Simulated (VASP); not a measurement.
# Ti8NO14 (a cell with a defect) in VASP: single point with PBEsol

Aim: the single point of Ti8NO14 (a cell with a defect) with PBEsol.

Program: VASP 6.6.1. These are calculated values, not measurements. Logs are shortened: lines on timing, memory, paths and dates and some standing lists are left out, and cuts for length are marked.

### 1 The cell of the first run

The cell holds a defect, 23 atoms: a = 7.387 Å, b = 6.690 Å, c = 7.150 Å, α = 64.41°, β = 54.77°, γ = 60.81°.

### 2 Single point, PBEsol

File INCAR:

```
ALGO     = Normal         # electronic algorithm
EDIFF    = 1E-6           # SCF threshold, eV
ENCUT    = 520            # plane-wave cutoff, eV
GGA      = PS             # functional
GGA_COMPAT= False        
ISIF     = 2              # what is computed and relaxed
ISMEAR   = -1             # smearing method
LASPH    = True           # aspherical terms in the spheres
LCHARG   = True           # write CHGCAR
LELF     = True           # ELF
LREAL    = False          # projectors in reciprocal space
LVHAR    = True         
LWAVE    = False          # write WAVECAR
NBANDS   = 110            # bands
NELECT   = 184.0        
NELM     = 120            # most SCF steps
PREC     = Accurate       # precision mode
SIGMA    = 0.05           # smearing width, eV
```

File KPOINTS:

```
k-points
0
Gamma
  2 2 2
```

File POSCAR:

```
Ti8NO14
1.0
    0.0000000000      5.5196190000      4.9091970000
    4.5453500000      0.0000000000      4.9091970000
    4.5453500000      5.5196190000      0.0000000000
Ti O N
8 14 1
Direct
    0.4788970891      0.3161573771      0.2088996592
    0.5561182763      0.6636761218      0.3216814414
    0.0196619958      0.1852884268      0.2918752679
    0.4378620949      0.2791523170      0.7598466600
    0.9589151106      0.7819502488      0.7205817894
    0.0606340308      0.2223006325      0.7410062636
    0.5396457909      0.7194884423      0.7801927704
    0.9424647805      0.8376980445      0.1791140821
    0.9660970445      0.0818307531      0.6457475412
    0.8010939963      0.1377469180      0.0783677926
    0.3618643194      0.2411167791      0.5428305517
    0.1366401283      0.2602653126      0.9579330659
    0.6974461435      0.3636229071      0.4224124917
    0.5326381077      0.4195950172      0.8548755957
    0.4754393631      0.6224962056      0.1354133063
    0.2834096300      0.6369011663      0.6064798715
    0.8526557642      0.7135358146      0.0489403424
    0.8870465725      0.5376422309      0.7172567317
    0.6115344049      0.9638370867      0.7834899619
    0.6459110069      0.7878758222      0.4518133107
    0.2151623346      0.8644639260      0.8943115258
    0.0231663481      0.8789282307      0.3653262272
    0.2492654262      0.2508656543      0.2502348110
```

Potentials or basis: VASP PAW PBE potentials, release 64 (Ti_sv, O, N).

Command:

```sh
$ cat potpaw_PBE.64/Ti_sv/POTCAR potpaw_PBE.64/O/POTCAR potpaw_PBE.64/N/POTCAR > POTCAR
$ mpirun -np 1 vasp_std > vasp.out
```

OUTCAR:

```text
EDIFF = 1E-6
   ENCUT = 520
   GGA = PS
   ISIF = 2
   ISMEAR = -1
   LASPH = True
   LREAL = False
   NELECT = 184.0
   NELM = 120
   PREC = Accurate

 ion  position               nearest neighbor table
   1  0.479  0.316  0.209-  23 1.79  15 1.87  10 1.89  11 1.93  14 2.15
   2  0.556  0.664  0.322-  13 1.79  16 1.88  15 1.90  20 1.98  17 1.98
   3  0.020  0.185  0.292-  23 1.79  22 1.87  13 1.89  12 1.93   9 2.15
   4  0.438  0.279  0.760-  19 1.85  12 1.86  14 1.89  11 2.07  13 2.09  16 2.18
   5  0.959  0.782  0.721-   9 1.86  16 1.87  17 1.91  18 1.96  19 2.09  22 2.14
   6  0.061  0.222  0.741-  18 1.85  11 1.86   9 1.89  12 2.07  10 2.09  21 2.18
   7  0.540  0.719  0.780-  14 1.86  21 1.87  20 1.91  19 1.96  18 2.09  15 2.14
   8  0.942  0.838  0.179-  10 1.79  21 1.88  22 1.90  17 1.98  20 1.98
   9  0.966  0.082  0.646-   5 1.86   6 1.89   3 2.15
  10  0.801  0.138  0.078-   8 1.79   1 1.89   6 2.09
  11  0.362  0.241  0.543-   6 1.86   1 1.93   4 2.07
  12  0.137  0.260  0.958-   4 1.86   3 1.93   6 2.07
  13  0.697  0.364  0.422-   2 1.79   3 1.89   4 2.09
  14  0.533  0.420  0.855-   7 1.86   4 1.89   1 2.15
  15  0.475  0.622  0.135-   1 1.87   2 1.90   7 2.14
  16  0.283  0.637  0.606-   5 1.87   2 1.88   4 2.18
  17  0.853  0.714  0.049-   5 1.91   8 1.98   2 1.98
  18  0.887  0.538  0.717-   6 1.85   5 1.96   7 2.09
  19  0.612  0.964  0.783-   4 1.85   7 1.96   5 2.09
  20  0.646  0.788  0.452-   7 1.91   2 1.98   8 1.98
  21  0.215  0.864  0.894-   7 1.87   8 1.88   6 2.18
  22  0.023  0.879  0.365-   3 1.87   8 1.90   5 2.14
  23  0.249  0.251  0.250-   3 1.79   1 1.79

  LATTYP: Found a face centered orthorhombic cell.
 ALAT       =     9.0907000000
 B/A-ratio  =     1.0800481811
 C/A-ratio  =     1.2143441099

  Lattice vectors:

 A1 = (   0.0000000000,   5.5196190000,  -4.9091970000)
 A2 = (   4.5453500000,   5.5196190000,   0.0000000000)
 A3 = (   4.5453500000,   0.0000000000,  -4.9091970000)

Analysis of symmetry for initial positions (statically):
=====================================================================
 Subroutine PRICEL returns:
 Original cell was already a primitive cell.

 Routine SETGRP: Setting up the symmetry group for a
 face centered orthorhombic supercell.

 Subroutine GETGRP returns: Found  1 space group operations
 (whereof  1 operations were pure point group operations)
 out of a pool of  8 trial point group operations.

The static configuration has the point symmetry C_1 .

Analysis of symmetry for dynamics (positions and initial velocities):
=====================================================================
 Subroutine PRICEL returns:
 Original cell was already a primitive cell.

 Routine SETGRP: Setting up the symmetry group for a
 face centered orthorhombic supercell.

 Subroutine GETGRP returns: Found  1 space group operations
 (whereof  1 operations were pure point group operations)
 out of a pool of  8 trial point group operations.

The dynamic configuration has the point symmetry C_1 .

 Subroutine INISYM returns: Found  1 space group operations
 (whereof  1 operations are pure point group operations),
 and found     1 'primitive' translations

----------------------------------------------------------------------------------------

                                     Primitive cell

  volume of cell :     246.3298

  direct lattice vectors                    reciprocal lattice vectors
     0.000000000  5.519619000  4.909197000    -0.110002530  0.090585963  0.101849651
     4.545350000  0.000000000  4.909197000     0.110002530 -0.090585963  0.101849651
     4.545350000  5.519619000  0.000000000     0.110002530  0.090585963 -0.101849651

  length of vectors
     7.386907952  6.690322997  7.150272759     0.175156286  0.175156286  0.175156286

  position of ions in fractional coordinates (direct lattice)
     0.478897089  0.316157377  0.208899659
     0.556118276  0.663676122  0.321681441
     0.019661996  0.185288427  0.291875268
     0.437862095  0.279152317  0.759846660
     0.958915111  0.781950249  0.720581789
     0.060634031  0.222300633  0.741006264
[... 15 lines left out ...]
     0.023166348  0.878928231  0.365326227
     0.249265426  0.250865654  0.250234811

  ion indices of the primitive-cell ions
   primitive index   ion index
                 1           1
                 2           2
                 3           3
                 4           4
                 5           5
                 6           6
[... 15 lines left out ...]
                22          22
                23          23

----------------------------------------------------------------------------------------

 KPOINTS: k-points

Automatic generation of k-mesh.
 Grid dimensions read from file:
 generate k-points for:    2    2    2

 Generating k-lattice:

  Cartesian coordinates                     Fractional coordinates (reciprocal lattice)
    -0.055001265  0.045292981  0.050924825     0.500000000  0.000000000 -0.000000000
     0.055001265 -0.045292981  0.050924825     0.000000000  0.500000000  0.000000000
     0.055001265  0.045292981 -0.050924825    -0.000000000  0.000000000  0.500000000

  Length of vectors
     0.087578143  0.087578143  0.087578143

  Shift w.r.t. Gamma in fractional coordinates (k-lattice)
     0.000000000  0.000000000  0.000000000

 Subroutine IBZKPT returns following result:
 ===========================================

 Found      8 irreducible k-points:

 Following reciprocal coordinates:
            Coordinates               Weight
  0.000000  0.000000  0.000000      1.000000
  0.500000  0.000000  0.000000      1.000000
  0.500000  0.500000  0.500000      1.000000
  0.000000  0.500000  0.000000      1.000000
 -0.000000 -0.000000  0.500000      1.000000
  0.500000  0.500000  0.000000      1.000000
  0.500000  0.000000  0.500000      1.000000
  0.000000  0.500000  0.500000      1.000000
   k-points           NKPTS =      8   k-points in BZ     NKDIM =      8   number of bands    NBANDS=    110
   number of dos      NEDOS =    301   number of ions     NIONS =     23
   total plane-waves  NPLWV = 151200
   dimension x,y,z NGX =    56 NGY =   50 NGZ =   54
   dimension x,y,z NGXF=   112 NGYF=  100 NGZF=  108
   ions per type =               8  14   1
   NGX,Y,Z   is equivalent  to a cutoff of  12.60, 12.42, 12.56 a.u.
   NGXF,Y,Z  is equivalent  to a cutoff of  25.21, 24.85, 25.11 a.u.
 SYSTEM =  unknown system
   PREC   = accura    normal or accurate (medium, high low for compatibility)
   ISTART =      0    job   : 0-new  1-cont  2-samecut
   ICHARG =      2    charge: 1-file 2-atom 10-const
   ISPIN  =      1    spin polarized calculation?
   LNONCOLLINEAR =      F non collinear calculations
   LSORBIT =      F    spin-orbit coupling
   LASPH  =      T    aspherical Exc in radial PAW
   ENCUT  =  520.0 eV  38.22 Ry    6.18 a.u.  13.73 12.44 13.29*2*pi/ulx,y,z
   NELM   =    120;   NELMIN=  2; NELMDL= -5     # of ELM steps
   EDIFF  = 0.1E-05   stopping-criterion for ELM
   LREAL  =      F    real-space projection
   EDIFFG = 0.1E-04   stopping-criterion for IOM
   NSW    =      0    number of steps for IOM
   IBRION =     -1    ionic relax: 0-MD 1-quasi-New 2-CG
   NFREE  =      0    steps in history (QN), initial steepest desc. (CG)
   ISIF   =      2    stress and relaxation
   ISYM   =      2    0-nonsym 1-usesym 2-fastsym
   POTIM  = 0.5000    time-step for ionic-motion
   TEBEG  =    0.0;   TEEND  =   0.0 temperature during run
   PSTRESS=    0.0 pullay stress
   NELECT =     184.0000    total number of electrons
   NUPDOWN=      -1.0000    fix difference up-down
   EMIN   =  10.00;   EMAX   =-10.00  energy-range for DOS
   EFERMI =   0.00;   METHOD = LEGACY
   ISMEAR =    -1;   SIGMA  =   0.05  broadening in eV -4-tet -1-fermi 0-gaus
   EFERMI_NEDOS =   21; number of points for ismear=-14 and -15
   IALGO  =     38    algorithm
   IMIX   =      4    mixing-type and parameters
     AMIX     =   0.40;   BMIX     =  1.00
     AMIX_MAG =   1.60;   BMIX_MAG =  1.00
  volume/ion in A,a.u.               =      10.71        72.27
  Fermi-wavevector in a.u.,A,eV,Ry     =   1.485394  2.806989 30.019851  2.206397
  Thomas-Fermi vector in A             =   2.598812
   LORBIT       =      0    0 simple, 1 ext, 2 COOP (PROOUT), +10 PAW based schemes
   GGA     = PS    functional components
   LHFCALC =     F    Hartree Fock is set to
   AEXX    =    0.0000 exact exchange contribution
   IVDW    =     0    specifies the selected vdW correction
   LEPSILON=     F    determine dielectric tensor
   LRPA    =     F    only Hartree local field effects (RPA)
 non-spin polarized calculation
  energy-cutoff  :      520.00
  volume of cell :      246.33
 maximum number of plane-waves:      6651
 NGX is ok and might be reduce to    56
   NGX = 27   NGY = 25   NGZ = 27

 number of electron     184.0000013 magnetization

 Free energy of the ion-electron system (eV)
  ---------------------------------------------------
  ext. energy  EPLUGINS =         0.00000000
  ---------------------------------------------------
  free energy    TOTEN  =      -220.41927172 eV

  energy without entropy =     -220.41927157  energy(sigma->0) =     -220.41927164

 E-fermi :   6.1099     XC(G=0): -11.5002

 val. band max:        5.3360771267   @ k =   0.5000   0.0000   0.5000
 cond. band min:       6.8916027795   @ k =   0.5000   0.0000   0.0000
 fundamental gap:      1.5555256528
 Fermi energy:         6.1098540505

 k-point     1 :       0.0000    0.0000    0.0000
  band No.  band energies     occupation
      1     -51.8953      2.00000
      2     -51.8811      2.00000
      3     -51.7139      2.00000
      4     -51.6982      2.00000
      5     -51.6925      2.00000
      6     -51.6822      2.00000
[... 96 lines left out ...]
    103       7.8597      0.00000
    104       7.9220      0.00000

 k-point     2 :       0.5000    0.0000    0.0000
  band No.  band energies     occupation
      1     -51.8951      2.00000
      2     -51.8813      2.00000
      3     -51.7125      2.00000
      4     -51.7005      2.00000
      5     -51.6918      2.00000
      6     -51.6820      2.00000
[... 634 lines left out ...]
 k-point     8 :       0.0000    0.5000    0.5000
  band No.  band energies     occupation
      1     -51.8950      2.00000
      2     -51.8812      2.00000
      3     -51.7120      2.00000
      4     -51.6980      2.00000
      5     -51.6944      2.00000
      6     -51.6825      2.00000
[... 96 lines left out ...]
    103       7.9878      0.00000
    104       8.0893      0.00000
 [bands above 104 left out]

------------------------ aborting loop because EDIFF is reached ----------------------------------------

  FORCE on cell =-STRESS in cart. coord.  units (eV):
  Direction    XX          YY          ZZ          XY          YZ          ZX
  --------------------------------------------------------------------------------------
  -------------------------------------------------------------------------------------
  Total       -6.0803039     -7.5333071     -0.1196604     -4.4814766      0.9707144      1.9329389
  in kB      -39.5474951    -48.9981142     -0.7782947    -29.1484073      6.3137177     12.5722154
  external PRESSURE =     -29.7746347 kB  Pullay stress =       0.0000000 kB

 VOLUME and BASIS-vectors are now :
 -----------------------------------------------------------------------------
  energy-cutoff  :      520.00
  volume of cell :      246.33
      direct lattice vectors                 reciprocal lattice vectors
     0.000000000  5.519619000  4.909197000    -0.110002530  0.090585963  0.101849651
     4.545350000  0.000000000  4.909197000     0.110002530 -0.090585963  0.101849651
     4.545350000  5.519619000  0.000000000     0.110002530  0.090585963 -0.101849651

 POSITION                                       TOTAL-FORCE (eV/Angst)
 -----------------------------------------------------------------------------------
      2.38657      3.79638      3.90308        -0.013927      0.014716      0.002624
      4.47879      4.84512      5.98821         0.044835     -0.062080      0.062468
      2.16888      1.71957      1.00614         0.013832     -0.014730     -0.002231
      4.72261      6.61090      3.51996        -0.002693     -0.009997      0.045690
      6.82953      9.27018      8.54625        -0.011057     -0.025598     -0.030525
      4.37857      4.42475      1.38898         0.002922      0.010009     -0.045774
[... 15 lines left out ...]
      5.65557      2.14433      4.42856        -0.014787      0.045091     -0.029091
      2.27768      2.75705      2.45524         0.000134      0.000302      0.000692
 -----------------------------------------------------------------------------------
    total drift:                                0.000081     -0.000132      0.000331

  FREE ENERGIE OF THE ION-ELECTRON SYSTEM (eV)
  ---------------------------------------------------
  free  energy   TOTEN  =      -220.4192717187 eV

  energy  without entropy=     -220.4192715678  energy(sigma->0) =     -220.41927164
```

Run time: 11 min. Hardware: 1 thread of Oxide Virtual Turin-like, shared host; peak memory 0.44 GiB.

What came out:

```yaml
Free_energy: -220.4193 eV
Largest_force: 0.099 eV/Å
```

Forces on the atoms (eV/Å):
```
Ti  -0.014  0.015  0.003
Ti   0.045 -0.062  0.062
Ti   0.014 -0.015 -0.002
Ti  -0.003 -0.010  0.046
Ti  -0.011 -0.026 -0.031
Ti   0.003  0.010 -0.046
Ti   0.011  0.026  0.031
Ti  -0.045  0.062 -0.062
O    0.009 -0.031  0.018
O    0.023 -0.042  0.039
O   -0.024  0.025  0.045
O    0.024 -0.025 -0.045
O   -0.022  0.041 -0.040
O   -0.009  0.032 -0.018
O    0.015 -0.045  0.029
O    0.002  0.023 -0.008
O   -0.005  0.009 -0.015
O    0.017 -0.033  0.003
O   -0.017  0.033 -0.003
O    0.005 -0.009  0.014
O   -0.002 -0.023  0.007
O   -0.015  0.045 -0.029
N    0.000  0.000  0.001
```

Caveat: the k points lie up to 0.55 Å⁻¹ apart; the cell carries a net charge on a neutralising background, which shifts energy and pressure; the cell is charged against a uniform background, so pressure and absolute levels hang on convention; the PAW data sets were made with another functional, which shifts forces and pressure a little.
